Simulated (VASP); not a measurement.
# Ta3Ru (I4/mmm) in VASP: notebook

Runs on Ta3Ru. Level: PBEsol. Tasks: single point.

Everything below comes from runs of VASP 6.6.1. Logs are shortened: lines on timing, memory, paths and dates and some standing lists are left out, and cuts for length are marked.

**1. The cell of the first run**

It takes space group I4/mmm (No. 139, tetragonal). The conventional cell has a = 4.520 Å, b = 4.520 Å, c = 6.712 Å, α = 90.00°, β = 90.00°, γ = 90.00°. Within 3.7 Å of Ta (site symmetry -4m2) lie 10 Ta at 2.81 to 3.36 Å and 4 Ru at 2.81 Å. Within 3.7 Å of Ta (site symmetry 4/mmm) lie 8 Ta at 2.81 Å and 6 Ru at 3.20 to 3.36 Å. Ru (site symmetry 4/mmm) has 14 Ta at 2.81 to 3.36 Å within 3.7 Å.

**2. Single point, PBEsol (strain +0.000 along x and y, +0.050 along z)**

INCAR

```
SYSTEM = Ta3Ru
  PREC = Accurate
  ENCUT = 500
  EDIFF = 1E-6
  ISMEAR = 0
  SIGMA = 0.15
  LREAL = .FALSE.
  LASPH = .TRUE.
  NELM = 120
  ALGO = Normal
  ISIF = 2
  LWAVE = .FALSE.
  LCHARG = .FALSE.
  GGA = PS
  NBANDS = 32
  GGA_COMPAT = .FALSE.
```

KPOINTS

```
Automatic mesh
0
G
  14 14 14
  0 0 0
```

POSCAR

```
Ta3Ru
1.0
    0.0000000000      3.1961400295      3.3559470310
    3.1961400295      0.0000000000      3.3559470310
    3.1961400295      3.1961400295      0.0000000000
Ta Ru
3 1
Direct
    0.2500000000      0.2500000000      0.2500000000
    0.7500000000      0.7500000000      0.7500000000
    0.5000000000      0.5000000000      0.5000000000
    0.0000000000      0.0000000000      0.0000000000
```

Potentials or basis: VASP PAW PBE potentials, release 64 (Ta_pv, Ru_pv).

On the command line:

```
cat potpaw_PBE.64/Ta_pv/POTCAR potpaw_PBE.64/Ru_pv/POTCAR > POTCAR
mpirun -np 1 vasp_std > vasp.out
```

OUTCAR:

```text
SYSTEM = Ta3Ru
   PREC = Accurate
   ENCUT = 500
   EDIFF = 1E-6
   ISMEAR = 0
   LREAL = .FALSE.
   LASPH = .TRUE.
   NELM = 120
   ISIF = 2
   GGA = PS

 ion  position               nearest neighbor table
   1  0.250  0.250  0.250-   4 2.81   4 2.81   4 2.81   3 2.81   4 2.81   3 2.81   3 2.81   3 2.81
                             2 3.20   2 3.20   2 3.20   2 3.20   2 3.36   2 3.36
   2  0.750  0.750  0.750-   3 2.81   3 2.81   3 2.81   3 2.81   4 2.81   4 2.81   4 2.81   4 2.81
                             1 3.20   1 3.20   1 3.20   1 3.20   1 3.36   1 3.36
   3  0.500  0.500  0.500-   1 2.81   1 2.81   1 2.81   1 2.81   2 2.81   2 2.81   2 2.81   2 2.81
                             4 3.20   4 3.20   4 3.20   4 3.20   4 3.36   4 3.36
   4  0.000  0.000  0.000-   2 2.81   2 2.81   2 2.81   1 2.81   2 2.81   1 2.81   1 2.81   1 2.81
                             3 3.20   3 3.20   3 3.20   3 3.20   3 3.36   3 3.36

  LATTYP: Found a body centered tetragonal cell.
 ALAT       =     4.5200245770
 C/A-ratio  =     1.4849242405

  Lattice vectors:

 A1 = (  -3.1961400295,   0.0000000000,   3.3559470310)
 A2 = (   3.1961400295,   0.0000000000,   3.3559470310)
 A3 = (   0.0000000000,   3.1961400295,  -3.3559470310)

Analysis of symmetry for initial positions (statically):
=====================================================================
 Subroutine PRICEL returns:
 Original cell was already a primitive cell.

 Routine SETGRP: Setting up the symmetry group for a
 body centered tetragonal supercell.

 Subroutine GETGRP returns: Found 16 space group operations
 (whereof 16 operations were pure point group operations)
 out of a pool of 16 trial point group operations.

The static configuration has the point symmetry D_4h.

Analysis of symmetry for dynamics (positions and initial velocities):
=====================================================================
 Subroutine PRICEL returns:
 Original cell was already a primitive cell.

 Routine SETGRP: Setting up the symmetry group for a
 body centered tetragonal supercell.

 Subroutine GETGRP returns: Found 16 space group operations
 (whereof 16 operations were pure point group operations)
 out of a pool of 16 trial point group operations.

The dynamic configuration has the point symmetry D_4h.

 Subroutine INISYM returns: Found 16 space group operations
 (whereof 16 operations are pure point group operations),
 and found     1 'primitive' translations

----------------------------------------------------------------------------------------

                                     Primitive cell

  volume of cell :      68.5641

  direct lattice vectors                    reciprocal lattice vectors
     0.000000000  3.196140029  3.355947031    -0.156438703  0.156438703  0.148989241
     3.196140029  0.000000000  3.355947031     0.156438703 -0.156438703  0.148989241
     3.196140029  3.196140029  0.000000000     0.156438703  0.156438703 -0.148989241

  length of vectors
     4.634403043  4.634403043  4.520024577     0.266728194  0.266728194  0.266728194

  position of ions in fractional coordinates (direct lattice)
     0.250000000  0.250000000  0.250000000
     0.750000000  0.750000000  0.750000000
     0.500000000  0.500000000  0.500000000
     0.000000000  0.000000000  0.000000000

  ion indices of the primitive-cell ions
   primitive index   ion index
                 1           1
                 2           2
                 3           3
                 4           4

----------------------------------------------------------------------------------------

 KPOINTS: Automatic mesh

Automatic generation of k-mesh.
 Grid dimensions read from file:
 generate k-points for:   14   14   14

 Generating k-lattice:

  Cartesian coordinates                     Fractional coordinates (reciprocal lattice)
    -0.011174193  0.011174193  0.010642089     0.071428571  0.000000000  0.000000000
     0.011174193 -0.011174193  0.010642089     0.000000000  0.071428571  0.000000000
     0.011174193  0.011174193 -0.010642089     0.000000000  0.000000000  0.071428571

  Length of vectors
     0.019052014  0.019052014  0.019052014

  Shift w.r.t. Gamma in fractional coordinates (k-lattice)
     0.000000000  0.000000000  0.000000000

 Subroutine IBZKPT returns following result:
 ===========================================

 Found    244 irreducible k-points:

 Following reciprocal coordinates:
            Coordinates               Weight
  0.000000  0.000000  0.000000      1.000000
  0.071429  0.000000  0.000000      8.000000
  0.142857  0.000000  0.000000      8.000000
  0.214286  0.000000  0.000000      8.000000
  0.285714  0.000000  0.000000      8.000000
  0.357143  0.000000  0.000000      8.000000
[... 16 lines left out ...]
  0.214286  0.142857  0.000000      8.000000
  0.285714  0.142857  0.000000      8.000000
 [... further k-points ...]
   k-points           NKPTS =    244   k-points in BZ     NKDIM =    244   number of bands    NBANDS=     32
   number of dos      NEDOS =    301   number of ions     NIONS =      4
   total plane-waves  NPLWV =  46656
   dimension x,y,z NGX =    36 NGY =   36 NGZ =   36
   dimension x,y,z NGXF=    72 NGYF=   72 NGZF=   72
   ions per type =               3   1
   NGX,Y,Z   is equivalent  to a cutoff of  12.91, 12.91, 13.24 a.u.
   NGXF,Y,Z  is equivalent  to a cutoff of  25.83, 25.83, 26.48 a.u.
 SYSTEM =  Ta3Ru
   PREC   = accura    normal or accurate (medium, high low for compatibility)
   ISTART =      0    job   : 0-new  1-cont  2-samecut
   ICHARG =      2    charge: 1-file 2-atom 10-const
   ISPIN  =      1    spin polarized calculation?
   LNONCOLLINEAR =      F non collinear calculations
   LSORBIT =      F    spin-orbit coupling
   LASPH  =      T    aspherical Exc in radial PAW
   ENCUT  =  500.0 eV  36.75 Ry    6.06 a.u.   8.45  8.45  8.24*2*pi/ulx,y,z
   NELM   =    120;   NELMIN=  2; NELMDL= -5     # of ELM steps
   EDIFF  = 0.1E-05   stopping-criterion for ELM
   LREAL  =      F    real-space projection
[... 7 lines left out ...]
   TEBEG  =    0.0;   TEEND  =   0.0 temperature during run
   PSTRESS=    0.0 pullay stress
   NELECT =      47.0000    total number of electrons
   NUPDOWN=      -1.0000    fix difference up-down
   EMIN   =  10.00;   EMAX   =-10.00  energy-range for DOS
   EFERMI =   0.00;   METHOD = LEGACY
   ISMEAR =     0;   SIGMA  =   0.15  broadening in eV -4-tet -1-fermi 0-gaus
   EFERMI_NEDOS =   21; number of points for ismear=-14 and -15
   IALGO  =     38    algorithm
   IMIX   =      4    mixing-type and parameters
     AMIX     =   0.40;   BMIX     =  1.00
     AMIX_MAG =   1.60;   BMIX_MAG =  1.00
  volume/ion in A,a.u.               =      17.14       115.67
  Fermi-wavevector in a.u.,A,eV,Ry     =   1.443473  2.727768 28.349279  2.083613
  Thomas-Fermi vector in A             =   2.561876
   LORBIT       =      0    0 simple, 1 ext, 2 COOP (PROOUT), +10 PAW based schemes
   GGA     = PS    functional components
   LHFCALC =     F    Hartree Fock is set to
   AEXX    =    0.0000 exact exchange contribution
   IVDW    =     0    specifies the selected vdW correction
   LEPSILON=     F    determine dielectric tensor
   LRPA    =     F    only Hartree local field effects (RPA)
 non-spin polarized calculation
 Gauss-broadening in eV      SIGMA  =   0.15
  energy-cutoff  :      500.00
  volume of cell :       68.56
 maximum number of plane-waves:      1769
 NGX is ok and might be reduce to    36
   NGX = 17   NGY = 17   NGZ = 17

 number of electron      47.0000001 magnetization

 Free energy of the ion-electron system (eV)
  ---------------------------------------------------
  ext. energy  EPLUGINS =         0.00000000
  ---------------------------------------------------
  free energy    TOTEN  =       -48.52487176 eV

  energy without entropy =      -48.50115472  energy(sigma->0) =      -48.51301324

 E-fermi :   6.8500     XC(G=0): -12.9711

 val. band max:        6.8492778054   @ k =   0.5000   0.3571   0.0000
 cond. band min:       6.8511529469   @ k =  -0.2143   0.2143   0.0714
 fundamental gap:      0.0018751415
 Fermi energy:         6.8500178007

 k-point     1 :       0.0000    0.0000    0.0000
  band No.  band energies     occupation
      1     -35.8595      2.00000
      2     -35.8405      2.00000
      3     -35.8405      2.00000
      4     -27.3708      2.00000
      5     -27.3708      2.00000
      6     -27.3671      2.00000
[... 24 lines left out ...]
     31      12.0175      0.00000
     32      12.1471      0.00000

 k-point     2 :       0.0714    0.0000    0.0000
  band No.  band energies     occupation
      1     -35.8596      2.00000
      2     -35.8406      2.00000
      3     -35.8406      2.00000
      4     -27.4057      2.00000
      5     -27.3759      2.00000
      6     -27.3474      2.00000
[... 24 lines left out ...]
     31      11.7132      0.00000
     32      11.9788      0.00000

 k-point     3 :       0.1429    0.0000    0.0000
  band No.  band energies     occupation
      1     -35.8596      2.00000
      2     -35.8408      2.00000
      3     -35.8407      2.00000
      4     -27.4348      2.00000
      5     -27.3884      2.00000
      6     -27.3743      2.00000
[... 24 lines left out ...]
     31      11.3458      0.00000
     32      11.8258      0.00000

 k-point     4 :       0.2143    0.0000    0.0000
  band No.  band energies     occupation
      1     -35.8598      2.00000
      2     -35.8410      2.00000
      3     -35.8409      2.00000
      4     -27.4496      2.00000
      5     -27.4035      2.00000
      6     -27.4011      2.00000
[... 24 lines left out ...]
     31      11.1647      0.00000
     32      11.6320      0.00000

 k-point     5 :       0.2857    0.0000    0.0000
  band No.  band energies     occupation
      1     -35.8599      2.00000
      2     -35.8413      2.00000
      3     -35.8410      2.00000
      4     -27.4516      2.00000
      5     -27.4197      2.00000
      6     -27.4178      2.00000
[... 584 lines left out ...]
     31      11.3222      0.00000
     32      11.4154      0.00000

 k-point    22 :       0.1429    0.1429    0.0000
  band No.  band energies     occupation
      1     -35.8588      2.00000
      2     -35.8412      2.00000
      3     -35.8412      2.00000
      4     -27.4445      2.00000
      5     -27.4445      2.00000
      6     -27.3677      2.00000
[... 24 lines left out ...]
     31      11.5256      0.00000
     32      11.9263      0.00000

 k-point    23 :       0.2143    0.1429    0.0000
  band No.  band energies     occupation
      1     -35.8586      2.00000
      2     -35.8415      2.00000
      3     -35.8415      2.00000
      4     -27.4662      2.00000
      5     -27.4659      2.00000
      6     -27.3723      2.00000
[... 24 lines left out ...]
     31      11.5186      0.00000
     32      11.8744      0.00000

 k-point    24 :       0.2857    0.1429    0.0000
  band No.  band energies     occupation
      1     -35.8585      2.00000
      2     -35.8418      2.00000
      3     -35.8417      2.00000
      4     -27.4809      2.00000
      5     -27.4765      2.00000
      6     -27.3867      2.00000
[... 24 lines left out ...]
     31      11.4344      0.00000
     32      11.7546      0.00000

 [... further k-points ...]
[... 5 lines left out ...]
  --------------------------------------------------------------------------------------
  -------------------------------------------------------------------------------------
  Total       -3.1313146     -3.1313146     -6.7862338      0.0000000      0.0000000     -0.0000000
  in kB      -73.1712714    -73.1712714   -158.5779167      0.0000000      0.0000000     -0.0000000
  external PRESSURE =    -101.6401531 kB  Pullay stress =       0.0000000 kB

 VOLUME and BASIS-vectors are now :
 -----------------------------------------------------------------------------
  energy-cutoff  :      500.00
  volume of cell :       68.56
      direct lattice vectors                 reciprocal lattice vectors
     0.000000000  3.196140029  3.355947031    -0.156438703  0.156438703  0.148989241
     3.196140029  0.000000000  3.355947031     0.156438703 -0.156438703  0.148989241
     3.196140029  3.196140029  0.000000000     0.156438703  0.156438703 -0.148989241

 POSITION                                       TOTAL-FORCE (eV/Angst)
 -----------------------------------------------------------------------------------
      1.59807      1.59807      1.67797         0.000000      0.000000     -0.000000
      4.79421      4.79421      5.03392        -0.000000     -0.000000      0.000000
      3.19614      3.19614      3.35595        -0.000000     -0.000000      0.000000
      0.00000      0.00000      0.00000        -0.000000     -0.000000      0.000000
 -----------------------------------------------------------------------------------
    total drift:                                0.000000      0.000000      0.000000

  FREE ENERGIE OF THE ION-ELECTRON SYSTEM (eV)
  ---------------------------------------------------
  free  energy   TOTEN  =       -48.5248717620 eV

  energy  without entropy=      -48.5011547213  energy(sigma->0) =      -48.51301324
```

Run time: 13 min. Hardware: 1 thread of Oxide Virtual Turin-like, shared host; peak memory 0.49 GiB.

Results:

| Property | Result |
| --- | --- |
| Free energy | -48.5249 eV |
| Pressure | -10.2 GPa |
| Band gap on the k mesh | zero (an odd number of electrons rules out a gap without spin polarisation) |

Stress tensor (GPa, compression positive):
```
 -7.32   0.00   0.00
  0.00  -7.32   0.00
  0.00   0.00 -15.86
```

Caveat: the cell differs from its parent crystal (strain +0.000 along x and y, +0.050 along z); the stress differs along the axes, from -16 to -7 GPa; the PAW data sets were made with another functional, which shifts forces and pressure a little; spin-orbit coupling is left out, which moves the levels of the heavy elements.

**3. Single point, PBEsol (strain +0.025 along x and y, +0.000 along z)**

INCAR

```
  PREC = Accurate
  ENCUT = 500
  EDIFF = 1E-6
  ISMEAR = 0
  SIGMA = 0.15
  LREAL = False
  LASPH = True
  NELM = 120
  ALGO = Normal
  ISIF = 2
  LWAVE = False
  LCHARG = False
  GGA = PS
  NBANDS = 32
  GGA_COMPAT = False
```

KPOINTS

```
Automatic mesh
0
Gamma
  14 14 14
```

POSCAR

```
Ta3Ru
1.0
    0.0000000000      3.2760435302      3.1961400295
    3.2760435302      0.0000000000      3.1961400295
    3.2760435302      3.2760435302      0.0000000000
Ta Ru
3 1
Direct
    0.2500000000      0.2500000000      0.2500000000
    0.7500000000      0.7500000000      0.7500000000
    0.5000000000      0.5000000000      0.5000000000
    0.0000000000      0.0000000000      0.0000000000
```

Potentials or basis: VASP PAW PBE potentials, release 64 (Ta_pv, Ru_pv).

On the command line:

```
cat potpaw_PBE.64/Ta_pv/POTCAR potpaw_PBE.64/Ru_pv/POTCAR > POTCAR
mpirun -np 1 vasp_std > vasp.out
```

OUTCAR:

```text
PREC = Accurate
   ENCUT = 500
   EDIFF = 1E-6
   ISMEAR = 0
   LREAL = False
   LASPH = True
   NELM = 120
   ISIF = 2
   GGA = PS

 ion  position               nearest neighbor table
   1  0.250  0.250  0.250-   4 2.81   4 2.81   4 2.81   3 2.81   4 2.81   3 2.81   3 2.81   3 2.81
                             2 3.20   2 3.20   2 3.28   2 3.28   2 3.28   2 3.28
   2  0.750  0.750  0.750-   3 2.81   3 2.81   3 2.81   3 2.81   4 2.81   4 2.81   4 2.81   4 2.81
                             1 3.20   1 3.20   1 3.28   1 3.28   1 3.28   1 3.28
   3  0.500  0.500  0.500-   1 2.81   1 2.81   1 2.81   1 2.81   2 2.81   2 2.81   2 2.81   2 2.81
                             4 3.20   4 3.20   4 3.28   4 3.28   4 3.28   4 3.28
[... 1046 lines left out ...]
  -------------------------------------------------------------------------------------
  Total       -5.1989674     -5.1989674     -3.0962352      0.0000000      0.0000000      0.0000000
  in kB     -121.4150582   -121.4150582    -72.3085090      0.0000000      0.0000000      0.0000000
  external PRESSURE =    -105.0462084 kB  Pullay stress =       0.0000000 kB

 VOLUME and BASIS-vectors are now :
 -----------------------------------------------------------------------------
  energy-cutoff  :      500.00
  volume of cell :       68.60
      direct lattice vectors                 reciprocal lattice vectors
     0.000000000  3.276043530  3.196140029    -0.152623125  0.152623125  0.156438703
     3.276043530  0.000000000  3.196140029     0.152623125 -0.152623125  0.156438703
     3.276043530  3.276043530  0.000000000     0.152623125  0.152623125 -0.156438703

 POSITION                                       TOTAL-FORCE (eV/Angst)
 -----------------------------------------------------------------------------------
      1.63802      1.63802      1.59807         0.000000      0.000000      0.000000
      4.91407      4.91407      4.79421        -0.000000     -0.000000     -0.000000
      3.27604      3.27604      3.19614        -0.000000      0.000000      0.000000
      0.00000      0.00000      0.00000        -0.000000      0.000000      0.000000
 -----------------------------------------------------------------------------------
    total drift:                                0.000000      0.000000      0.000000

  FREE ENERGIE OF THE ION-ELECTRON SYSTEM (eV)
  ---------------------------------------------------
  free  energy   TOTEN  =       -48.5657136926 eV

  energy  without entropy=      -48.5391846040  energy(sigma->0) =      -48.55244915
```

Wall time 14 min (1 thread of Oxide Virtual Turin-like, shared host); peak memory 0.49 GiB.

What came out:

```
Free energy            : -48.5657 eV
Pressure               : -10.5 GPa
Band gap on the k mesh : zero (an odd number of electrons rules out a gap without spin polarisation)
```

Caveat: the cell differs from its parent crystal (strain +0.025 along x and y, +0.000 along z); the cell stands under tension; the PAW data sets were made with another functional, which shifts forces and pressure a little; spin-orbit coupling is left out, which moves the levels of the heavy elements.
